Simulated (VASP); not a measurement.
# Mg3Zr (Pm-3m) in VASP: notebook

The runs below take Mg3Zr through single point, with slater exchange, pbesol correlation.

Everything below comes from runs of VASP 6.6.1. Logs are shortened: lines on timing, memory, paths and dates and some standing lists are left out, and cuts for length are marked.

## Step 1: The cell of the first run

The structure is cubic, space group Pm-3m (No. 221). Conventional cell: a = 4.382 Å, b = 4.382 Å, c = 4.382 Å, α = 90.00°, β = 90.00°, γ = 90.00°. Within 4.1 Å of Mg (site symmetry 4/mmm) lie 8 Mg at 3.10 Å and 4 Zr at 3.10 Å. Within 4.1 Å of Zr (site symmetry m-3m) lie 12 Mg at 3.10 Å.

## Step 2: Single point, slater exchange, pbesol correlation

Input file INCAR:

```
PREC = Accurate
ENCUT = 600
EDIFF = 1E-6
ISMEAR = -1
SIGMA = 0.1
LREAL = False
LASPH = True
NELM = 120
ALGO = Normal
ISIF = 2
LWAVE = False
LCHARG = False
GGA = LIBXC
LIBXC1 = LDA_X
LIBXC2 = GGA_C_PBE_SOL
NBANDS = 17
GGA_COMPAT = False
```

Input file KPOINTS:

```
Automatic mesh
0
Gamma
  5 5 5
```

Input file POSCAR:

```
Mg3Zr
1.0
    4.3821678431      0.0000000000      0.0000000000
    0.0000000000      4.3821678431      0.0000000000
    0.0000000000      0.0000000000      4.3821678431
Mg Zr
3 1
Direct
    0.5000000000      0.5000000000      0.0000000000
    0.5000000000      0.0000000000      0.5000000000
    0.0000000000      0.5000000000      0.5000000000
    0.0000000000      0.0000000000      0.0000000000
```

Potentials or basis: VASP PAW PBE potentials, release 64 (Mg, Zr_sv).

On the command line:

```console
cat potpaw_PBE.64/Mg/POTCAR potpaw_PBE.64/Zr_sv/POTCAR > POTCAR
mpirun -np 1 vasp_std > vasp.out
```

OUTCAR:

```text
PREC = Accurate
   ENCUT = 600
   EDIFF = 1E-6
   ISMEAR = -1
   LREAL = False
   LASPH = True
   NELM = 120
   ISIF = 2
   GGA = LIBXC

 ion  position               nearest neighbor table
   1  0.500  0.500  0.000-   2 3.10   3 3.10   4 3.10   2 3.10   3 3.10   2 3.10   4 3.10   2 3.10
                             3 3.10   4 3.10   3 3.10   4 3.10
   2  0.500  0.000  0.500-   1 3.10   3 3.10   4 3.10   1 3.10   4 3.10   1 3.10   3 3.10   1 3.10
                             3 3.10   4 3.10   4 3.10   3 3.10
   3  0.000  0.500  0.500-   1 3.10   2 3.10   4 3.10   1 3.10   4 3.10   2 3.10   4 3.10   4 3.10
                             1 3.10   2 3.10   1 3.10   2 3.10
   4  0.000  0.000  0.000-   1 3.10   2 3.10   3 3.10   2 3.10   3 3.10   1 3.10   3 3.10   3 3.10
                             1 3.10   2 3.10   2 3.10   1 3.10

  LATTYP: Found a simple cubic cell.
 ALAT       =     4.3821678431

  Lattice vectors:

 A1 = (   4.3821678431,   0.0000000000,   0.0000000000)
 A2 = (   0.0000000000,   4.3821678431,   0.0000000000)
 A3 = (   0.0000000000,   0.0000000000,   4.3821678431)

Analysis of symmetry for initial positions (statically):
=====================================================================
 Subroutine PRICEL returns:
 Original cell was already a primitive cell.

 Routine SETGRP: Setting up the symmetry group for a
 simple cubic supercell.

 Subroutine GETGRP returns: Found 48 space group operations
 (whereof 48 operations were pure point group operations)
 out of a pool of 48 trial point group operations.

The static configuration has the point symmetry O_h .

Analysis of symmetry for dynamics (positions and initial velocities):
=====================================================================
 Subroutine PRICEL returns:
 Original cell was already a primitive cell.

 Routine SETGRP: Setting up the symmetry group for a
 simple cubic supercell.

 Subroutine GETGRP returns: Found 48 space group operations
 (whereof 48 operations were pure point group operations)
 out of a pool of 48 trial point group operations.

The dynamic configuration has the point symmetry O_h .

 Subroutine INISYM returns: Found 48 space group operations
 (whereof 48 operations are pure point group operations),
 and found     1 'primitive' translations

----------------------------------------------------------------------------------------

                                     Primitive cell

  volume of cell :      84.1525

  direct lattice vectors                    reciprocal lattice vectors
     4.382167843  0.000000000  0.000000000     0.228197558  0.000000000  0.000000000
     0.000000000  4.382167843  0.000000000     0.000000000  0.228197558  0.000000000
     0.000000000  0.000000000  4.382167843     0.000000000  0.000000000  0.228197558

  length of vectors
     4.382167843  4.382167843  4.382167843     0.228197558  0.228197558  0.228197558

  position of ions in fractional coordinates (direct lattice)
     0.500000000  0.500000000  0.000000000
     0.500000000  0.000000000  0.500000000
     0.000000000  0.500000000  0.500000000
     0.000000000  0.000000000  0.000000000

  ion indices of the primitive-cell ions
   primitive index   ion index
                 1           1
                 2           2
                 3           3
                 4           4

----------------------------------------------------------------------------------------

 KPOINTS: Automatic mesh

Automatic generation of k-mesh.
 Grid dimensions read from file:
 generate k-points for:    5    5    5

 Generating k-lattice:

  Cartesian coordinates                     Fractional coordinates (reciprocal lattice)
     0.045639512  0.000000000  0.000000000     0.200000000  0.000000000  0.000000000
     0.000000000  0.045639512  0.000000000     0.000000000  0.200000000  0.000000000
     0.000000000  0.000000000  0.045639512     0.000000000  0.000000000  0.200000000

  Length of vectors
     0.045639512  0.045639512  0.045639512

  Shift w.r.t. Gamma in fractional coordinates (k-lattice)
     0.000000000  0.000000000  0.000000000

 Subroutine IBZKPT returns following result:
 ===========================================

 Found     10 irreducible k-points:

 Following reciprocal coordinates:
            Coordinates               Weight
  0.000000  0.000000  0.000000      1.000000
  0.200000  0.000000  0.000000      6.000000
  0.400000  0.000000  0.000000      6.000000
  0.200000  0.200000  0.000000     12.000000
  0.400000  0.200000  0.000000     24.000000
  0.400000  0.400000  0.000000     12.000000
  0.200000  0.200000  0.200000      8.000000
  0.400000  0.200000  0.200000     24.000000
  0.400000  0.400000  0.200000     24.000000
  0.400000  0.400000  0.400000      8.000000
   k-points           NKPTS =     10   k-points in BZ     NKDIM =     10   number of bands    NBANDS=     17
   number of dos      NEDOS =    301   number of ions     NIONS =      4
   total plane-waves  NPLWV =  46656
   dimension x,y,z NGX =    36 NGY =   36 NGZ =   36
   dimension x,y,z NGXF=    72 NGYF=   72 NGZF=   72
   ions per type =               3   1
   NGX,Y,Z   is equivalent  to a cutoff of  13.66, 13.66, 13.66 a.u.
   NGXF,Y,Z  is equivalent  to a cutoff of  27.31, 27.31, 27.31 a.u.
 SYSTEM =  unknown system
   PREC   = accura    normal or accurate (medium, high low for compatibility)
   ISTART =      0    job   : 0-new  1-cont  2-samecut
   ICHARG =      2    charge: 1-file 2-atom 10-const
   ISPIN  =      1    spin polarized calculation?
   LNONCOLLINEAR =      F non collinear calculations
   LSORBIT =      F    spin-orbit coupling
   LASPH  =      T    aspherical Exc in radial PAW
   ENCUT  =  600.0 eV  44.10 Ry    6.64 a.u.   8.75  8.75  8.75*2*pi/ulx,y,z
   NELM   =    120;   NELMIN=  2; NELMDL= -5     # of ELM steps
   EDIFF  = 0.1E-05   stopping-criterion for ELM
   LREAL  =      F    real-space projection
   EDIFFG = 0.1E-04   stopping-criterion for IOM
   NSW    =      0    number of steps for IOM
   IBRION =     -1    ionic relax: 0-MD 1-quasi-New 2-CG
   NFREE  =      0    steps in history (QN), initial steepest desc. (CG)
   ISIF   =      2    stress and relaxation
   ISYM   =      2    0-nonsym 1-usesym 2-fastsym
   POTIM  = 0.5000    time-step for ionic-motion
   TEBEG  =    0.0;   TEEND  =   0.0 temperature during run
   PSTRESS=    0.0 pullay stress
   NELECT =      18.0000    total number of electrons
   NUPDOWN=      -1.0000    fix difference up-down
   EMIN   =  10.00;   EMAX   =-10.00  energy-range for DOS
   EFERMI =   0.00;   METHOD = LEGACY
   ISMEAR =    -1;   SIGMA  =   0.10  broadening in eV -4-tet -1-fermi 0-gaus
   EFERMI_NEDOS =   21; number of points for ismear=-14 and -15
   IALGO  =     38    algorithm
   IMIX   =      4    mixing-type and parameters
     AMIX     =   0.40;   BMIX     =  1.00
     AMIX_MAG =   1.60;   BMIX_MAG =  1.00
  volume/ion in A,a.u.               =      21.04       141.97
  Fermi-wavevector in a.u.,A,eV,Ry     =   0.979062  1.850158 13.042021  0.958562
  Thomas-Fermi vector in A             =   2.109886
   LORBIT       =      0    0 simple, 1 ext, 2 COOP (PROOUT), +10 PAW based schemes
   GGA     = LIBXC    functional components
   LHFCALC =     F    Hartree Fock is set to
   AEXX    =    0.0000 exact exchange contribution
   IVDW    =     0    specifies the selected vdW correction
   LEPSILON=     F    determine dielectric tensor
   LRPA    =     F    only Hartree local field effects (RPA)
 non-spin polarized calculation
  energy-cutoff  :      600.00
  volume of cell :       84.15
 maximum number of plane-waves:      2826
 NGX is ok and might be reduce to    36
   NGX = 17   NGY = 17   NGZ = 17

 number of electron      18.0000000 magnetization

 Free energy of the ion-electron system (eV)
  ---------------------------------------------------
  ext. energy  EPLUGINS =         0.00000000
  ---------------------------------------------------
  free energy    TOTEN  =       -17.76165810 eV

  energy without entropy =      -17.63002576  energy(sigma->0) =      -17.69584193

 E-fermi :   4.1212     XC(G=0):  -9.7695

 val. band max:        4.0517002206   @ k =   0.4000   0.4000   0.2000
 cond. band min:       4.2044358573   @ k =   0.4000   0.2000   0.2000
 fundamental gap:      0.1527356368
 Fermi energy:         4.1212000542

 k-point     1 :       0.0000    0.0000    0.0000
  band No.  band energies     occupation
      1     -44.4186      2.00000
      2     -22.5127      2.00000
      3     -22.5127      2.00000
      4     -22.5127      2.00000
      5      -2.4509      2.00000
      6       2.8678      1.99999
[... 9 lines left out ...]
     16      10.9752      0.00000
     17      11.4346      0.00000

 k-point     2 :       0.2000    0.0000    0.0000
  band No.  band energies     occupation
      1     -44.4184      2.00000
      2     -22.5210      2.00000
      3     -22.5122      2.00000
      4     -22.5122      2.00000
      5      -2.1062      2.00000
      6       2.1139      2.00000
[... 9 lines left out ...]
     16      11.0878      0.00000
     17      11.0878      0.00000

 k-point     3 :       0.4000    0.0000    0.0000
  band No.  band energies     occupation
      1     -44.4180      2.00000
      2     -22.5345      2.00000
      3     -22.5113      2.00000
      4     -22.5113      2.00000
      5      -1.1149      2.00000
      6       0.3991      2.00000
[... 9 lines left out ...]
     16       9.7716      0.00000
     17       9.7716      0.00000

 k-point     4 :       0.2000    0.2000    0.0000
  band No.  band energies     occupation
      1     -44.4181      2.00000
      2     -22.5206      2.00000
      3     -22.5200      2.00000
      4     -22.5116      2.00000
      5      -1.7698      2.00000
      6       2.3220      2.00000
[... 9 lines left out ...]
     16      10.5801      0.00000
     17      10.9624      0.00000
[... 63 lines left out ...]
      1     -44.4175      2.00000
      2     -22.5326      2.00000
      3     -22.5189      2.00000
      4     -22.5182      2.00000
      5      -0.5139      2.00000
      6       0.9432      2.00000
[... 9 lines left out ...]
     16       9.5426      0.00000
     17      11.0946      0.00000

 k-point     9 :       0.4000    0.4000    0.2000
  band No.  band energies     occupation
      1     -44.4171      2.00000
      2     -22.5312      2.00000
      3     -22.5309      2.00000
      4     -22.5175      2.00000
      5       0.2675      2.00000
      6       1.5308      2.00000
[... 9 lines left out ...]
     16       9.4951      0.00000
     17       9.8853      0.00000

 k-point    10 :       0.4000    0.4000    0.4000
  band No.  band energies     occupation
      1     -44.4168      2.00000
      2     -22.5298      2.00000
      3     -22.5294      2.00000
      4     -22.5294      2.00000
      5       0.9792      2.00000
      6       2.0015      2.00000
[... 9 lines left out ...]
     16       9.0496      0.00000
     17       9.2687      0.00000

------------------------ aborting loop because EDIFF is reached ----------------------------------------

  FORCE on cell =-STRESS in cart. coord.  units (eV):
  Direction    XX          YY          ZZ          XY          YZ          ZX
  --------------------------------------------------------------------------------------
  -------------------------------------------------------------------------------------
  Total       -1.2514553     -1.2514553     -1.2514553      0.0000000     -0.0000000     -0.0000000
  in kB      -23.8264262    -23.8264262    -23.8264262      0.0000000     -0.0000000     -0.0000000
  external PRESSURE =     -23.8264262 kB  Pullay stress =       0.0000000 kB

 VOLUME and BASIS-vectors are now :
 -----------------------------------------------------------------------------
  energy-cutoff  :      600.00
  volume of cell :       84.15
      direct lattice vectors                 reciprocal lattice vectors
     4.382167843  0.000000000  0.000000000     0.228197558  0.000000000  0.000000000
     0.000000000  4.382167843  0.000000000     0.000000000  0.228197558  0.000000000
     0.000000000  0.000000000  4.382167843     0.000000000  0.000000000  0.228197558

 POSITION                                       TOTAL-FORCE (eV/Angst)
 -----------------------------------------------------------------------------------
      2.19108      2.19108      0.00000         0.000000      0.000000      0.000000
      2.19108      0.00000      2.19108         0.000000      0.000000      0.000000
      0.00000      2.19108      2.19108         0.000000      0.000000      0.000000
      0.00000      0.00000      0.00000         0.000000      0.000000      0.000000
 -----------------------------------------------------------------------------------
    total drift:                                0.000000     -0.000000     -0.000000

  FREE ENERGIE OF THE ION-ELECTRON SYSTEM (eV)
  ---------------------------------------------------
  free  energy   TOTEN  =       -17.7616580987 eV

  energy  without entropy=      -17.6300257558  energy(sigma->0) =      -17.69584193
```

Wall time 21 s (1 thread of Intel Xeon Platinum 8259CL at 2.50GHz (Skylake/Cascade Lake), shared host); peak memory 0.2 GiB.

What came out:

```yaml
Free_energy: -17.7617 eV
Pressure: -2.4 GPa
Band_gap_on_the_k_mesh: zero (bands 9 and 10 overlap by 1.34 eV)
```

Caveat: the PAW data sets were made with another functional, which shifts forces and pressure a little.

## Step 3: Single point, slater exchange, pbesol correlation

This run uses another cell than the first one, of 21.91 Å³/atom.

Input file INCAR:

```
SYSTEM = Mg3Zr
ALGO = Normal ; EDIFF = 1E-6
ENCUT = 600 ; GGA = LIBXC
GGA_COMPAT = .False. ; ISIF = 2
ISMEAR = -1 ; LASPH = .True.
LCHARG = .True. ; LELF = .True.
LIBXC1 = LDA_X ; LIBXC2 = GGA_C_PBE_SOL
LREAL = .False. ; LVHAR = .True.
LWAVE = .False. ; NBANDS = 17
NELM = 120 ; PREC = Accurate
SIGMA = 0.1
```

Input file KPOINTS:

```
k-points
0
Gamma
  5 5 5
  0 0 0
```

Input file POSCAR:

```
Mg3Zr
1.0
    4.4422050000      0.0000000000      0.0000000000
    0.0000000000      4.4422050000      0.0000000000
    0.0000000000      0.0000000000      4.4422050000
Mg Zr
3 1
Direct
    0.5000000000      0.5000000000      0.0000000000
    0.5000000000      0.0000000000      0.5000000000
    0.0000000000      0.5000000000      0.5000000000
    0.0000000000      0.0000000000      0.0000000000
```

Potentials or basis: VASP PAW PBE potentials, release 64 (Mg, Zr_sv).

On the command line:

```console
cat potpaw_PBE.64/Mg/POTCAR potpaw_PBE.64/Zr_sv/POTCAR > POTCAR
mpirun -np 1 vasp_std > vasp.out
```

It took 31 s on 1 thread of Intel Xeon Platinum 8259CL at 2.50GHz (Skylake/Cascade Lake), shared host; peak memory 0.21 GiB.

Results (log left out):

```
Free energy            : -17.6858 eV
Pressure               : -4.5 GPa
Band gap on the k mesh : zero (bands 9 and 10 overlap by 1.29 eV)
```

Levels at points of the mesh, in eV from the Fermi level:
| k point | band 4 | band 5 | band 6 | band 7 | band 8 | band 9 | band 10 | band 11 | band 12 | band 13 |
| --- | --- | --- | --- | --- | --- | --- | --- | --- | --- | --- |
| (0.00, 0.00, 0.00) | -26.74 | -6.44 | -1.20 | -1.20 | 0.79 | 0.79 | 0.79 | 1.09 | 1.09 | 1.09 |

Caveat: the cell stands under tension; the PAW data sets were made with another functional, which shifts forces and pressure a little.

The gap in the log of VASP goes by the Fermi energy; the results here count the filled bands.